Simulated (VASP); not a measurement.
# Mg36H (a cell with a defect) in VASP: relaxation of the atoms with LDA

Aim: the relaxation of the atoms of Mg36H (a cell with a defect) with LDA.

Program: VASP 6.6.1. These are calculated values, not measurements. Logs are shortened: lines on timing, memory, paths and dates and some standing lists are left out, and cuts for length are marked.

**1. The cell of the first run**

The cell holds a defect, 37 atoms: a = 9.368 Å, b = 9.368 Å, c = 10.239 Å, α = 90.00°, β = 90.00°, γ = 120.00°.

**2. Relaxation of the atoms, LDA**

INCAR reads:

```
SYSTEM = Mg36H
  ALGO = Normal
  EDIFF = 1E-6
  EDIFFG = -0.02
  ENCUT = 520
  IBRION = 2
  ISIF = 2
  ISMEAR = 1
  KPAR = 4
  LASPH = .True.
  LCHARG = .False.
  LREAL = Auto
  LWAVE = .False.
  NELM = 100
  NSW = 100
  PREC = Accurate
  SIGMA = 0.1
```

KPOINTS reads:

```
k-points
0
Gamma
  3 3 3
  0 0 0
```

POSCAR reads:

```
Mg36H
1.0
    9.3680680900      0.0000000000      0.0000000000
   -4.6840340500      8.1129849500      0.0000000000
    0.0000000000      0.0000000000     10.2390233300
Mg H
36 1
Direct
    0.1111111110      0.2222222220      0.1250000000
    0.2222222220      0.1111111110      0.3750000000
    0.1111111110      0.2222222220      0.6250000000
    0.2222222220      0.1111111110      0.8750000000
    0.1111111110      0.5555555560      0.1250000000
    0.2222222220      0.4444444440      0.3750000000
    0.1111111110      0.5555555560      0.6250000000
    0.2222222220      0.4444444440      0.8750000000
    0.1111111110      0.8888888890      0.1250000000
    0.2222222220      0.7777777780      0.3750000000
    0.1111111110      0.8888888890      0.6250000000
    0.2222222220      0.7777777780      0.8750000000
    0.4444444440      0.2222222220      0.1250000000
    0.5555555560      0.1111111110      0.3750000000
    0.4444444440      0.2222222220      0.6250000000
    0.5555555560      0.1111111110      0.8750000000
    0.4444444440      0.5555555560      0.1250000000
    0.5555555560      0.4444444440      0.3750000000
    0.4444444440      0.5555555560      0.6250000000
    0.5555555560      0.4444444440      0.8750000000
    0.4444444440      0.8888888890      0.1250000000
    0.5555555560      0.7777777780      0.3750000000
    0.4444444440      0.8888888890      0.6250000000
    0.5555555560      0.7777777780      0.8750000000
    0.7777777780      0.2222222220      0.1250000000
    0.8888888890      0.1111111110      0.3750000000
    0.7777777780      0.2222222220      0.6250000000
    0.8888888890      0.1111111110      0.8750000000
    0.7777777780      0.5555555560      0.1250000000
    0.8888888890      0.4444444440      0.3750000000
    0.7777777780      0.5555555560      0.6250000000
    0.8888888890      0.4444444440      0.8750000000
    0.7777777780      0.8888888890      0.1250000000
    0.8888888890      0.7777777780      0.3750000000
    0.7777777780      0.8888888890      0.6250000000
    0.8888888890      0.7777777780      0.8750000000
    0.3333329990      0.3333330010      0.5000000000
```

Potentials or basis: VASP PAW LDA potentials, release 64 (Mg, H).

Run with:

```
cat potpaw_LDA.64/Mg/POTCAR potpaw_LDA.64/H/POTCAR > POTCAR
mpirun -np 4 vasp_std > vasp.out
```

OUTCAR:

```text
SYSTEM = Mg36H
   EDIFF = 1E-6
   EDIFFG = -0.02
   ENCUT = 520
   IBRION = 2
   ISIF = 2
   ISMEAR = 1
   LASPH = .True.
   LREAL = Auto
   NELM = 100
   NSW = 100
   PREC = Accurate

 ion  position               nearest neighbor table
   1  0.111  0.222  0.125-  33 3.12  25 3.12  13 3.12   9 3.12  17 3.12   5 3.12  28 3.13  26 3.13
                             8 3.13   6 3.13   2 3.13   4 3.13
   2  0.222  0.111  0.375-  37 2.21  34 3.12  26 3.12  10 3.12   6 3.12  18 3.12  14 3.12  13 3.13
                            15 3.13  11 3.13   9 3.13   3 3.13   1 3.13
   3  0.111  0.222  0.625-  37 2.21  35 3.12  15 3.12  27 3.12  11 3.12  19 3.12   7 3.12  26 3.13
                            28 3.13   6 3.13   8 3.13   4 3.13   2 3.13
   4  0.222  0.111  0.875-  36 3.12  28 3.12   8 3.12  12 3.12  20 3.12  16 3.12  13 3.13  15 3.13
                            11 3.13   9 3.13   1 3.13   3 3.13
   5  0.111  0.556  0.125-  21 3.12  17 3.12  29 3.12   9 3.12  25 3.12   1 3.12  30 3.13  32 3.13
                            10 3.13  12 3.13   8 3.13   6 3.13
   6  0.222  0.444  0.375-  37 2.21  26 3.12  30 3.12   2 3.12  22 3.12  18 3.12  10 3.12  17 3.13
                            19 3.13   1 3.13   3 3.13   5 3.13   7 3.13
   7  0.111  0.556  0.625-  23 3.12  19 3.12  31 3.12  11 3.12  27 3.12   3 3.12  30 3.13  32 3.13
                            10 3.13  12 3.13   8 3.13   6 3.13
   8  0.222  0.444  0.875-  28 3.12  32 3.12   4 3.12  24 3.12  20 3.12  12 3.12  17 3.13  19 3.13
                             1 3.13   3 3.13   7 3.13   5 3.13
   9  0.111  0.889  0.125-  13 3.12  29 3.12  21 3.12  33 3.12   1 3.12   5 3.12  34 3.13  36 3.13
[... 40 lines left out ...]
                            34 3.13  36 3.13  32 3.13  30 3.13
  30  0.889  0.444  0.375-  14 3.12   6 3.12  18 3.12  26 3.12  10 3.12  34 3.12   7 3.13   5 3.13
                            27 3.13  25 3.13  31 3.13  29 3.13
  31  0.778  0.556  0.625-  11 3.12   7 3.12  35 3.12  15 3.12  19 3.12  27 3.12  18 3.13  20 3.13
                            34 3.13  36 3.13  32 3.13  30 3.13
  32  0.889  0.444  0.875-  16 3.12   8 3.12  20 3.12  28 3.12  12 3.12  36 3.12   5 3.13   7 3.13
                            25 3.13  27 3.13  31 3.13  29 3.13
  33  0.778  0.889  0.125-   1 3.12   9 3.12  25 3.12  29 3.12  17 3.12  21 3.12  22 3.13  24 3.13
                            28 3.13  26 3.13  34 3.13  36 3.13
  34  0.889  0.778  0.375-   2 3.12  10 3.12  22 3.12  26 3.12  18 3.12  30 3.12   9 3.13  11 3.13
                            29 3.13  31 3.13  33 3.13  35 3.13
  35  0.778  0.889  0.625-   3 3.12  11 3.12  27 3.12  31 3.12  19 3.12  23 3.12  22 3.13  24 3.13
                            28 3.13  26 3.13  34 3.13  36 3.13
  36  0.889  0.778  0.875-   4 3.12  12 3.12  24 3.12  28 3.12  20 3.12  32 3.12  11 3.13   9 3.13
                            31 3.13  29 3.13  33 3.13  35 3.13
  37  0.333  0.333  0.500-   3 2.21   2 2.21   6 2.21  15 2.21  19 2.21  18 2.21

  LATTYP: Found a hexagonal cell.
 ALAT       =     9.3680680900
 C/A-ratio  =     1.0929706351

  Lattice vectors:

 A1 = (   9.3680680900,   0.0000000000,   0.0000000000)
 A2 = (  -4.6840340500,   8.1129849500,   0.0000000000)
 A3 = (   0.0000000000,   0.0000000000,  10.2390233300)

Analysis of symmetry for initial positions (statically):
=====================================================================
[... 201 lines left out ...]
  Thomas-Fermi vector in A             =   1.839064
   LORBIT       =      0    0 simple, 1 ext, 2 COOP (PROOUT), +10 PAW based schemes
   GGA     = CA    functional components
   LHFCALC =     F    Hartree Fock is set to
   AEXX    =    0.0000 exact exchange contribution
   IVDW    =     0    specifies the selected vdW correction
   LEPSILON=     F    determine dielectric tensor
   LRPA    =     F    only Hartree local field effects (RPA)
 conjugate gradient relaxation of ions
 non-spin polarized calculation
 Methfessel and Paxton  Order N= 1 SIGMA  =   0.10
  energy-cutoff  :      520.00
  volume of cell :      778.20
 maximum number of plane-waves:     20975
 NGX is ok and might be reduce to    70
   NGX = 35   NGY = 35   NGZ = 39

--------------------------------------- Ionic step        1  -------------------------------------------

 number of electron      73.0000000 magnetization

 Free energy of the ion-electron system (eV)
  ---------------------------------------------------
  ext. energy  EPLUGINS =         0.00000000
  ---------------------------------------------------
  free energy    TOTEN  =       -68.46787402 eV

  energy without entropy =      -68.48633316  energy(sigma->0) =      -68.47402707

------------------------ aborting loop because EDIFF is reached ----------------------------------------

  FORCE on cell =-STRESS in cart. coord.  units (eV):
  Direction    XX          YY          ZZ          XY          YZ          ZX
  --------------------------------------------------------------------------------------
  -------------------------------------------------------------------------------------
  Total        0.6237956      0.6237956     -6.0072607     -0.0000000      0.0000000     -0.0000000
  in kB        1.2842917      1.2842917    -12.3679528     -0.0000000      0.0000000     -0.0000000
  external PRESSURE =      -3.2664565 kB  Pullay stress =       0.0000000 kB
[... 129 lines left out ...]
--------------------------------------- Ionic step        3  -------------------------------------------

 number of electron      73.0000000 magnetization

 Free energy of the ion-electron system (eV)
  ---------------------------------------------------
  ext. energy  EPLUGINS =         0.00000000
  ---------------------------------------------------
  free energy    TOTEN  =       -68.46962538 eV

  energy without entropy =      -68.48848514  energy(sigma->0) =      -68.47591196

 E-fermi :   2.6369     XC(G=0):  -8.8964

 val. band max:        2.6152221025   @ k =   0.3333   0.0000   0.0000
 cond. band min:       2.7059588658   @ k =   0.0000   0.0000   0.3333
 fundamental gap:      0.0907367633
 Fermi energy:         2.6369442909

 k-point     1 :       0.0000    0.0000    0.0000
  band No.  band energies     occupation
      1      -4.6799      2.00000
      2      -3.6861      2.00000
      3      -2.9540      2.00000
      4      -2.6845      2.00000
      5      -2.1263      2.00000
      6      -2.1263      2.00000
[... 346 lines left out ...]
     47       4.5262     -0.00000
     48       4.5262     -0.00000
 [bands above 48 left out]

------------------------ aborting loop because EDIFF is reached ----------------------------------------

  FORCE on cell =-STRESS in cart. coord.  units (eV):
  Direction    XX          YY          ZZ          XY          YZ          ZX
  --------------------------------------------------------------------------------------
  -------------------------------------------------------------------------------------
  Total        0.6320633      0.6320633     -6.0564451     -0.0000000      0.0000000     -0.0000000
  in kB        1.3013134      1.3013134    -12.4692154     -0.0000000      0.0000000     -0.0000000
  external PRESSURE =      -3.2888629 kB  Pullay stress =       0.0000000 kB
[... 52 lines left out ...]
  FREE ENERGIE OF THE ION-ELECTRON SYSTEM (eV)
  ---------------------------------------------------
  free  energy   TOTEN  =       -68.4696253758 eV

  energy  without entropy=      -68.4884851412  energy(sigma->0) =      -68.47591196

 reached required accuracy - stopping structural energy minimisation
```

It took 3 min on 4 MPI ranks of Intel Xeon 6975P-C (Granite Rapids), shared host; peak memory 0.71 GiB.

Results:

```
Free energy                  : -68.4696 eV
Energy gained by relaxing    : 0.0 meV/atom
Ionic steps                  : 3
Pressure after relaxing      : -0.3 GPa
Largest force after relaxing : 0.012 eV/Å
Band gap on the k mesh       : zero (an odd number of electrons rules out a gap without spin polarisation)
```

Forces on the atoms (eV/Å):
```
Mg   0.003  0.002  0.006
Mg   0.000 -0.001  0.002
Mg   0.000  0.000 -0.002
Mg   0.000  0.004 -0.006
Mg  -0.003  0.002 -0.011
Mg   0.000  0.000  0.002
Mg   0.000  0.000 -0.004
Mg   0.003 -0.002 -0.006
Mg   0.000 -0.004 -0.011
Mg  -0.002 -0.001  0.004
Mg   0.000  0.000 -0.004
Mg   0.002  0.001 -0.004
Mg  -0.003  0.002  0.006
Mg   0.000  0.000  0.004
Mg   0.000  0.000 -0.002
Mg   0.003 -0.002  0.011
Mg   0.000 -0.004  0.006
Mg   0.000  0.000  0.002
Mg   0.000  0.001 -0.002
Mg  -0.003 -0.002 -0.006
Mg  -0.002 -0.001  0.004
Mg   0.000  0.000  0.004
Mg   0.002  0.001 -0.004
Mg   0.000  0.004  0.011
Mg   0.000  0.002  0.004
Mg   0.000  0.000  0.004
Mg   0.000 -0.002 -0.004
Mg  -0.003 -0.002  0.011
Mg   0.003  0.002 -0.011
Mg   0.000  0.002  0.004
Mg   0.000  0.000 -0.004
Mg   0.000 -0.002 -0.004
Mg   0.002 -0.001  0.004
Mg   0.002 -0.001  0.004
Mg  -0.002  0.001 -0.004
Mg  -0.002  0.001 -0.004
H    0.000  0.000  0.000
```

The path:
```tsv
step	energy change (eV)	largest force (eV/Å)	pressure (GPa)
1	0.0000	0.0363	-0.33
2	-0.0007	0.0290	-0.33
3	-0.0018	0.0116	-0.33
```

Final structure:
```yaml
crystal:
  lattice:
    - [9.36807, 0.00000, 0.00000]
    - [-4.68403, 8.11298, 0.00000]
    - [0.00000, 0.00000, 10.23902]
  atoms:
    - { symbol: Mg, position: [0.11162, 0.22248, 0.12555] }
    - { symbol: Mg, position: [0.22207, 0.11080, 0.37454] }
    - { symbol: Mg, position: [0.11080, 0.22207, 0.62546] }
    - { symbol: Mg, position: [0.22248, 0.11162, 0.87445] }
    - { symbol: Mg, position: [0.11095, 0.55572, 0.12487] }
    - { symbol: Mg, position: [0.22207, 0.44460, 0.37454] }
    - { symbol: Mg, position: [0.11101, 0.55565, 0.62495] }
    - { symbol: Mg, position: [0.22248, 0.44419, 0.87445] }
    - { symbol: Mg, position: [0.11095, 0.88857, 0.12487] }
    - { symbol: Mg, position: [0.22208, 0.77771, 0.37520] }
    - { symbol: Mg, position: [0.11101, 0.88869, 0.62495] }
    - { symbol: Mg, position: [0.22212, 0.77773, 0.87486] }
    - { symbol: Mg, position: [0.44419, 0.22248, 0.12555] }
    - { symbol: Mg, position: [0.55565, 0.11101, 0.37505] }
    - { symbol: Mg, position: [0.44460, 0.22207, 0.62546] }
    - { symbol: Mg, position: [0.55572, 0.11095, 0.87513] }
    - { symbol: Mg, position: [0.44419, 0.55505, 0.12555] }
    - { symbol: Mg, position: [0.55586, 0.44460, 0.37454] }
    - { symbol: Mg, position: [0.44460, 0.55586, 0.62546] }
    - { symbol: Mg, position: [0.55505, 0.44419, 0.87445] }
    - { symbol: Mg, position: [0.44455, 0.88894, 0.12514] }
    - { symbol: Mg, position: [0.55565, 0.77797, 0.37505] }
    - { symbol: Mg, position: [0.44459, 0.88896, 0.62480] }
    - { symbol: Mg, position: [0.55572, 0.77810, 0.87513] }
    - { symbol: Mg, position: [0.77773, 0.22212, 0.12514] }
    - { symbol: Mg, position: [0.88869, 0.11101, 0.37505] }
    - { symbol: Mg, position: [0.77771, 0.22208, 0.62480] }
    - { symbol: Mg, position: [0.88857, 0.11095, 0.87513] }
    - { symbol: Mg, position: [0.77810, 0.55572, 0.12487] }
    - { symbol: Mg, position: [0.88896, 0.44459, 0.37520] }
    - { symbol: Mg, position: [0.77797, 0.55565, 0.62495] }
    - { symbol: Mg, position: [0.88894, 0.44455, 0.87486] }
    - { symbol: Mg, position: [0.77773, 0.88894, 0.12514] }
    - { symbol: Mg, position: [0.88896, 0.77771, 0.37520] }
    - { symbol: Mg, position: [0.77771, 0.88896, 0.62480] }
    - { symbol: Mg, position: [0.88894, 0.77773, 0.87486] }
    - { symbol: H, position: [0.33333, 0.33333, 0.50000] }
```

Levels at points of the mesh, in eV from the Fermi level:
```csv
k point,band 33,band 34,band 35,band 36,band 37,band 38,band 39,band 40
"(0.00, 0.00, 0.00)",0.39,0.39,0.44,0.44,0.45,0.45,0.45,0.61
```

The gap in the log of VASP goes by the Fermi energy; the results here count the filled bands.